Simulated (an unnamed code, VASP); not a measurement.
**Cross-check of H23C11 (amorphous polyisobutylene at 540 K) between VASP and the unnamed code**

One calculation is typed for both programs; each brings its own data sets. How far apart do they land? The cell is taken from a series of runs on this material, whose earlier steps may have relaxed, scaled, displaced or heated it; both programs get it as it stands.

Program: the unnamed code. Level of theory: plane waves, with VASP 6.6.1 beside it; r2SCAN with D3(BJ). Results are calculated unless marked as measured.

## Step 1: Starting point

The cell holds 136 atoms: 44 C and 92 H. Its edges and angles: a = 11.106 Å, b = 11.106 Å, c = 11.106 Å, α = 90.0°, β = 90.0°, γ = 90.0°. As first built, before any earlier steps moved the atoms or strained the cell (in the runner's words): 2 polyisobutylene chains of 5 units placed at random, at 0.753 g/cm^3; overlaps pushed apart, then 20 ps at 800 K with MMFF94 bonds, angles, torsions, charges and radii (Halgren, J. Comput. Chem. 17, 490 (1996)) in harmonic and 12-6 forms; charges of ions scaled by 0.8. Snapshot after 30 ps at 540 K and fixed volume.

## Step 2: unnamed code: single point, r2SCAN with D3(BJ)

The unnamed code runs on its default PAW (the set named soft_2) files.

A single point takes one fixed geometry, so differences don't come from the geometry; what else differs is listed under the comparison.

input.yaml reads:

```yaml
crystal:
  lattice:
    - [11.10623, 0.0, 0.0]
    - [0.0, 11.10623, 0.0]
    - [0.0, 0.0, 11.10623]
  atoms:
    - { symbol: C, position: [0.84398, 0.78477, 0.88466] }
    - { symbol: C, position: [0.82927, 0.66433, 0.83334] }
    - { symbol: C, position: [0.74777, 0.57008, 0.91079] }
    - { symbol: C, position: [0.6166, 0.62025, 0.89833] }
    - { symbol: C, position: [0.78154, 0.5691, 0.0385] }
    - { symbol: C, position: [0.76026, 0.44653, 0.85591] }
    - { symbol: C, position: [0.88598, 0.38004, 0.82245] }
    - { symbol: C, position: [0.8441, 0.24796, 0.78444] }
    - { symbol: C, position: [0.94347, 0.42628, 0.71287] }
    - { symbol: C, position: [0.98523, 0.36854, 0.92811] }
    - { symbol: C, position: [0.11045, 0.3136, 0.91502] }
    - { symbol: C, position: [0.19116, 0.40272, 0.84711] }
    - { symbol: C, position: [0.15844, 0.30757, 0.04348] }
    - { symbol: C, position: [0.10995, 0.19127, 0.84871] }
    - { symbol: C, position: [0.19913, 0.08632, 0.86746] }
    - { symbol: C, position: [0.18741, 0.03044, 0.99565] }
    - { symbol: C, position: [0.14101, 0.98671, 0.78738] }
    - { symbol: C, position: [0.32106, 0.12245, 0.82419] }
    - { symbol: C, position: [0.43442, 0.03891, 0.84642] }
    - { symbol: C, position: [0.42161, 0.91206, 0.7981] }
    - { symbol: C, position: [0.47099, 0.04223, 0.97788] }
    - { symbol: C, position: [0.53109, 0.08614, 0.76606] }
    - { symbol: H, position: [0.94067, 0.80445, 0.89114] }
    - { symbol: H, position: [0.81396, 0.78725, 0.98275] }
    - { symbol: H, position: [0.78266, 0.85148, 0.839] }
    - { symbol: H, position: [0.91633, 0.63241, 0.80675] }
    - { symbol: H, position: [0.78799, 0.67593, 0.74246] }
    - { symbol: H, position: [0.60698, 0.64029, 0.80411] }
    - { symbol: H, position: [0.60415, 0.70456, 0.94757] }
    - { symbol: H, position: [0.54657, 0.56128, 0.92082] }
[... 100 atom lines left out ...]
    - { symbol: H, position: [0.2302, 0.42218, 0.5246] }
    - { symbol: H, position: [0.37081, 0.44123, 0.56486] }
    - { symbol: H, position: [0.26617, 0.56672, 0.5677] }
    - { symbol: H, position: [0.44832, 0.4137, 0.29596] }
    - { symbol: H, position: [0.30805, 0.41924, 0.23514] }
    - { symbol: H, position: [0.31622, 0.33403, 0.35602] }
kpoints:
  mp_grid: { grid: [1, 1, 1] }
hamiltonian:
  xc: r2scan
  dispersion: d3bj
scf:
  occupations: { method: fixed }
output:
  forces: true
  stress: true
  populations: true
  dos:
    method: { smearing: { sigma: 0.08 } }
    de: 0.1
    projected: { site_lists: { C: [C], H: [H] } }
  eigenvalues: true
  write_density: true
  write_potential: true
  volumetric_format: npy
```

On the command line:

```sh
$ dft run input.yaml --threads 8 --pin off --max-ram 15872MiB --backend cpu --events-out ev --progress --plain --runs-dir out
```

Numbers of over 12 decimals in the logs are rounded to 6 here.

Log:

```text
Warning: the engine holds no damping parameters fitted to this dispersion correction and functional, so the run takes those fitted to r2scan beside the three-body term, which d3bj leaves out (hamiltonian.dispersion, under Limitations)
Engine: dft, aarch64-unknown-linux-gnu
Pseudopotentials: kind: paw
Pseudopotential: C, paw, valence charge 4, recommended cutoff 500 eV (meta_gga), C.paw
Pseudopotential: H, paw, valence charge 1, recommended cutoff 500 eV (meta_gga), H.paw
Functional definition: r2SCAN
  parameter k0 = 0.174
  parameter k1 = 0.065
  parameter a1 = 4.9479
  exchange = r2scan_x(k0 = k0, k1 = k1, a1 = a1)
  correlation = r2scan_c
Crystal: 136 atoms, lattice volume = 1369.935 Å³
Basis set: ecut = 500 eV, 34889 PW (Γ), exchange–correlation on 324×324×324 points (64 copies of the dense FFT grid, shifted against one another)
Bands: 270, of which v1, the nominal top of the filled ones, is band 134 counted from 1 (133 counted from 0)
Symmetry: 1 space group operations
Space group: P1 (ITA 1), of the structure as read, at distance tolerance 1.1e-4 Å
k-points: 1
Non-local potential: C, projectors of the file, l = 0: 2, l = 1: 2, l = 2: 1
Non-local potential: H, projectors of the file, l = 0: 2, l = 1: 1
PAW form: soft (Blöchl's): semilocal exchange-correlation on the pseudo side does not see the compensation charge
PAW frozen core: C, regenerated for the run's functional (the file was generated under x = pbe(κ = 0.804, μ = 0.219515), c = pbe(β = 0.066725))
PAW one-centre angular grid: C, 302 points (default); XC on 239 of its mesh's 2573 points in the sphere
PAW one-centre angular grid: H, 302 points (default); XC on 160 Gauss nodes
Initial density: superposition of atomic densities (neutral atoms: chi_scale 0, normalization atom), corrected by the library's trained network
Initial wavefunctions: pseudopotential atomic-orbital guess
Functional: x = r2scan, c = r2scan; τ floored in thin density (d = 2e-4 eV/Å³)
SCF iter   1: F=—  HF=-12559.321768 eV  |F-HF|=—  |Δ(HF+E_count)|=         —  Δρ=6.31e-3  dr2=4.32e-1  dr2_τ=9.58e0  ethr=1.77e-3  ⟨swp⟩=4.0  Hψ=940  notcnv=0  defer=130
preconditioner: auto → Resta (q_TF=auto, 2.079 Å⁻¹)  ε∞=2.0  [insulator: Δε(μ)=5.222 eV  Ē_g=16.075 eV  n_scr=202 (ndim 8)  ℏωp=16.4 eV  f_vac=0.299  ε∞_Penn≈2.0]
SCF iter   2: F=—  HF=-12557.369508 eV  |F-HF|=—  |Δ(HF+E_count)|=    1.95e0  Δρ=3.22e-3  dr2=1.02e-1  dr2_τ=5.50e-3  ethr=1.61e-4  ⟨swp⟩=3.0  Hψ=455  notcnv=0  defer=134
SCF iter   3: F=—  HF=-12557.395556 eV  |F-HF|=—  |Δ(HF+E_count)|=   2.60e-2  Δρ=7.11e-4  dr2=1.11e-2  dr2_τ=1.05e-3  ethr=3.79e-5  ⟨swp⟩=3.0  Hψ=247  notcnv=0  defer=134
SCF iter   4: F=—  HF=-12557.404252 eV  |F-HF|=—  |Δ(HF+E_count)|=   8.70e-3  Δρ=2.86e-4  dr2=1.74e-3  dr2_τ=2.48e-4  ethr=4.12e-6  ⟨swp⟩=3.0  Hψ=277  notcnv=0  defer=134
SCF iter   5: F=—  HF=-12557.407887 eV  |F-HF|=—  |Δ(HF+E_count)|=   3.64e-3  Δρ=1.02e-4  dr2=2.27e-4  dr2_τ=1.05e-5  ethr=6.49e-7  ⟨swp⟩=3.0  Hψ=277  notcnv=0  defer=134
SCF iter   6: F=—  HF=-12557.408906 eV  |F-HF|=—  |Δ(HF+E_count)|=   1.02e-3  Δρ=2.55e-5  dr2=1.20e-5  dr2_τ=1.30e-6  ethr=8.46e-8  ⟨swp⟩=3.0  Hψ=270  notcnv=0  defer=134
SCF iter   7: F=—  HF=-12557.410509 eV  |F-HF|=—  |Δ(HF+E_count)|=   1.60e-3  Δρ=1.16e-5  dr2=2.20e-6  dr2_τ=2.87e-7  ethr=4.49e-9  ⟨swp⟩=2.0  Hψ=406  notcnv=0  defer=134
SCF iter   8: F=-12557.410513 eV  HF=-12557.410512 eV  |F-HF|=5.19e-7  |Δ(HF+E_count)|=   3.23e-6  Δρ=2.05e-6  dr2=8.06e-8  dr2_τ=6.93e-9  ethr=3.73e-11  ⟨swp⟩=25.0  Hψ=2912  notcnv=0
SCF 1 converged in 8 iterations: F = -12557.410513 eV  dr2 = 8.06e-8
  greatest PAW one-centre occupation: 0.686 electrons in one spin orbital (limit 2), on the C atom at site 88 (counted from 0), in its partial waves of l = 0
[...]
atom  85  C      0.06807300    -1.54932398    -0.00184921
  atom  86  C     -1.05221395     1.91964371    -0.06051440
  atom  87  C      1.61511174     0.39940058    -1.58387990
  atom  88  C      1.95189375     1.20487102    -0.94859680
  atom  89  C     -0.00149983    -0.56509531     1.18976244
  atom  90  C     -1.33102226    -0.44878981    -1.81805197
  atom  91  H      1.25294757     0.79916239     0.17126979
  atom  92  H     -1.07005991    -0.26475810     1.45300828
  atom  93  H     -0.35040487     0.57827500     0.69848866
  atom  94  H      0.07161092    -0.10517279    -0.68892245
  atom  95  H      2.10325865     2.15015126     0.24563241
  atom  96  H      0.03995364    -0.49296308     0.46809945
  atom  97  H      1.11923862    -0.99923546    -1.41729798
  atom  98  H      0.47018896     0.07979934     0.13387127
  atom  99  H      1.19813881     0.24197206    -0.32239016
  atom 100  H     -0.97413155     0.57824571     0.68623812
  atom 101  H     -0.37417820    -1.08445134    -0.27444848
  atom 102  H     -0.14931868     0.46463810    -1.24901211
  atom 103  H     -0.75311421    -0.02105794    -0.20012087
  atom 104  H      1.40536694     1.65715501    -2.07879041
  atom 105  H     -0.40695992     0.15617002    -0.41436041
  atom 106  H      0.72664445    -0.19351460    -0.78056127
  atom 107  H      0.16757575    -0.04644871     1.01021736
  atom 108  H      0.91279524     0.65983910    -0.09623268
[...]
atom 129  H      0.03904116    -0.58545808     0.52914909
  atom 130  H      0.08660241    -0.48300259     0.38396220
  atom 131  H     -1.47151121    -0.84466636     0.14175333
  atom 132  H      0.44644312     0.79702274    -0.38428934
  atom 133  H     -0.11179880     0.45641976     1.15501429
  atom 134  H     -0.20930056    -0.03303995     0.82677032
  atom 135  H      0.08795364     0.12082569    -0.31784591
  atom 136  H      0.47099047    -0.29214371     0.57824073
  max |Σ_I F_I| component: 1.36e-4 eV/Å
--- Stress (GPa, compression-positive) ---
       -0.907891       0.665729       0.241097
        0.665729       1.530277       0.114706
        0.241097       0.114706       1.153754
  P = ⅓ Tr σ = 0.5920 GPa (5.920 kbar)
--- Band table (eV) ---
  k-point 0: bands = [... 130 lower, -2.8615, -2.8113, -2.5499, -2.5145, 3.0972, 3.9577, 4.0332, 4.0700, ... 132 higher]
--- Löwdin populations: 136 sites ---
  site symbol       q [e]
     0      C      4.4275
     1      C      4.2784
     2      C      3.9016
     3      C      4.4799
     4      C      4.4496
     5      C      4.2765
     6      C      3.9117
     7      C      4.4635
     8      C      4.4514
     9      C      4.2942
    10      C      3.9088
    11      C      4.4641
    12      C      4.4413
    13      C      4.2712
    14      C      3.9128
    15      C      4.4539
    16      C      4.4350
    17      C      4.2693
    18      C      3.8980
    19      C      4.4438
    20      C      4.4269
    21      C      4.4743
    22      H      0.8136
    23      H      0.8440
[...]
128      H      0.8266
   129      H      0.8109
   130      H      0.8142
   131      H      0.8114
   132      H      0.8115
   133      H      0.8151
   134      H      0.8276
   135      H      0.8202
  spilling = 0.011386 (of n_electrons = 268.000000)
```

Elapsed: 18 s, on 8 threads of Arm Neoverse V2, shared host; peak memory 3.1 GiB.

In the SCF lines HF is the Harris–Foulkes energy and dr2 the Hartree energy of the density residual, in eV; the loop may stop once dr2 is under the threshold and the program's other checks hold. Hψ counts applications of the Hamiltonian.

## Step 3: VASP: single point, r2SCAN with D3(BJ)

The same cell, functional and mesh now go to VASP, with its own data sets.

Lines of VASP's logs that name or quote its potential files are left out.

INCAR reads:

```
SYSTEM = H23C11
PREC = Accurate
ENCUT = 660
EDIFF = 1E-06
NELM = 120
ISMEAR = 0
SIGMA = 0.01
LREAL = Auto
ALGO = Normal
METAGGA = R2SCAN
IVDW = 12
VDW_S6 = 1
VDW_S8 = 0.78981345
VDW_A1 = 0.49484001
VDW_A2 = 5.73083694
LASPH = .TRUE.
NBANDS = 229
LORBIT = 11
LWAVE = .FALSE.
LCHARG = .FALSE.
ISIF = 2
GGA_COMPAT = .FALSE.
EFERMI = MIDGAP
LMIXTAU = .TRUE.
```

POSCAR reads:

```
H23C11
1.0
   11.1062300000      0.0000000000      0.0000000000
    0.0000000000     11.1062300000      0.0000000000
    0.0000000000      0.0000000000     11.1062300000
C H
44 92
Direct
    0.8439800000      0.7847700000      0.8846600000
    0.8292700000      0.6643300000      0.8333400000
    0.7477700000      0.5700800000      0.9107900000
    0.6166000000      0.6202500000      0.8983300000
    0.7815400000      0.5691000000      0.0385000000
    0.7602600000      0.4465300000      0.8559100000
    0.8859800000      0.3800400000      0.8224500000
    0.8441000000      0.2479600000      0.7844400000
    0.9434700000      0.4262800000      0.7128700000
    0.9852300000      0.3685400000      0.9281100000
    0.1104500000      0.3136000000      0.9150200000
    0.1911600000      0.4027200000      0.8471100000
    0.1584400000      0.3075700000      0.0434800000
    0.1099500000      0.1912700000      0.8487100000
    0.1991300000      0.0863200000      0.8674600000
    0.1874100000      0.0304400000      0.9956500000
    0.1410100000      0.9867100000      0.7873800000
    0.3210600000      0.1224500000      0.8241900000
    0.4344200000      0.0389100000      0.8464200000
    0.4216100000      0.9120600000      0.7981000000
    0.4709900000      0.0422300000      0.9778800000
    0.5310900000      0.0861400000      0.7660600000
    0.7189300000      0.3711300000      0.3730000000
    0.8276400000      0.3038900000      0.4232800000
    0.8814200000      0.2038500000      0.3516300000
    0.0076000000      0.1791200000      0.3942200000
    0.8825700000      0.2285700000      0.2127800000
    0.7971900000      0.0946000000      0.3736000000
    0.8210600000      0.9665900000      0.3292500000
    0.7883600000      0.9596000000      0.1971300000
[... 100 atom lines left out ...]
    0.2302000000      0.4221800000      0.5246000000
    0.3708100000      0.4412300000      0.5648600000
    0.2661700000      0.5667200000      0.5677000000
    0.4483200000      0.4137000000      0.2959600000
    0.3080500000      0.4192400000      0.2351400000
    0.3162200000      0.3340300000      0.3560200000
```

KPOINTS reads:

```
Automatic mesh
0
Gamma
1 1 1
0 0 0
```

The projector-augmented-wave data sets are C and H (PBE family, release 64).

On the command line:

```sh
$ export OMP_NUM_THREADS=3
$ mpirun -np 1 vasp_gam
```

Log:

```text
[banner, memory and clock lines left out]
running    1 mpi-ranks, on    1 nodes
[...]
Offloading initialized ...    1 GPUs detected
[...]
|                                                                             |
|               ----> ADVICE to this user running VASP <----                  |
|                                                                             |
|     You enforced a specific xc type in the INCAR file but a different       |
|     [... a line on the potential file left out ...]
|     I HOPE YOU KNOW WHAT YOU ARE DOING!                                     |
|                                                                             |

 LDA part: xc-table for (None), standard interpolation
 POSCAR, INCAR and KPOINTS ok, starting setup
[...]
entering main loop
       N       E                     dE             d eps       ncg     rms          rms(c)
DAV:   1     0.174385712765E+04    0.17439E+04   -0.14727E+05   458   0.128E+03
DAV:   2    -0.645707608076E+03   -0.23896E+04   -0.22354E+04   575   0.262E+02
DAV:   3    -0.888484267609E+03   -0.24278E+03   -0.24072E+03   596   0.823E+01
DAV:   4    -0.894912979167E+03   -0.64287E+01   -0.64125E+01   572   0.153E+01
[...]
DAV:  19    -0.769488372518E+03   -0.71274E-05   -0.85483E-06   532   0.702E-03    0.278E-03
DAV:  20    -0.769488374957E+03   -0.24391E-05   -0.12163E-06   404   0.328E-03    0.162E-03
DAV:  21    -0.769488375429E+03   -0.47145E-06   -0.75449E-07   404   0.242E-03
   1 F= -.77231569E+03 E0= -.77231569E+03  d E =0.000000E+00
```

From OUTCAR (step 3):

```text
  FREE ENERGIE OF THE ION-ELECTRON SYSTEM (eV)
  ---------------------------------------------------
  free  energy   TOTEN  =      -772.3156917537 eV

  energy  without entropy=     -772.3156917537  energy(sigma->0) =     -772.31569175
```

The run ends at a pressure of 0.71 GPa, with forces up to 3.7 eV/Å.

## Step 4: Comparison

Known differences besides the potentials themselves: VASP keeps PBE cores, the unnamed code makes them for the functional; fixed occupations in the unnamed code, narrow Gaussian smearing in VASP; the cutoff is 500 eV in the unnamed code and 660 eV in VASP (PREC = Accurate, projectors in real space). Total energies have different zeros and are not compared.

Compared:

```csv
quantity,unnamed code,VASP,difference
pressure (GPa),0.59,0.71,-0.12
gap on the k mesh (eV),5.612,5.620,-0.009
```

Forces on 9 of the 136 atoms, those with the largest forces and the largest differences (eV/Å; atoms numbered as in POSCAR):

```
atom         unnamed x, y, z            VASP x, y, z
  C1    -0.935, 1.774, 2.386    -0.941, 1.779, 2.375
  C9    2.196, 2.861, -0.950    2.172, 2.860, -0.928
 C25  -0.587, -2.594, -1.783  -0.586, -2.598, -1.792
 C30   -2.577, -2.043, 1.730   -2.594, -2.034, 1.731
 C36    1.501, -2.322, 1.489    1.475, -2.326, 1.536
 H71    -0.366, 1.774, 0.920    -0.373, 1.835, 0.951
 H95     2.103, 2.150, 0.246     2.153, 2.201, 0.254
H104    1.405, 1.657, -2.079    1.453, 1.686, -2.110
H124    0.485, 1.452, -1.608    0.505, 1.486, -1.666
```

The forces differ by 28 meV/Å r.m.s., which is 2.8 % of the r.m.s. force of 0.999 eV/Å (both taken over all components). A gap on the mesh is an upper bound, since the band edges may lie between its points.

## Step 5: What came out

| Property | Result |
| --- | --- |
| r.m.s. force difference (single point, r2SCAN with D3(BJ)) | 2.8 % of the r.m.s. force |

In words: The r.m.s. force difference is 2.8 % of the r.m.s. force (single point, r2SCAN with D3(BJ)), within the 3 % picked in this series as the mark of a large difference. Such differences can come from data sets, numerical settings and the points named under the comparisons, not from the functional's error against experiment.

[Lines on the potential files, build, host, timing and source positions are cut from VASP's logs without a mark.]

[Logs are printed without paths, hosts, clocks, repeated set-up lines and the standing remarks that a program may print on its own settings, such as how far it seeks lower states.]

[Hosts, paths, dates, database ids (printed as entryN), source tags and the programs' standing remarks are cut or masked in the printed files.]

[VASP runs that did not converge can be left out without a line of their own.]

[The MMFF94 radii named for the starting cell were scaled by 0.96; in molecules described by MMFF94, hydrogen bound to N, O or S took a small fixed 12-6 site in their place.]
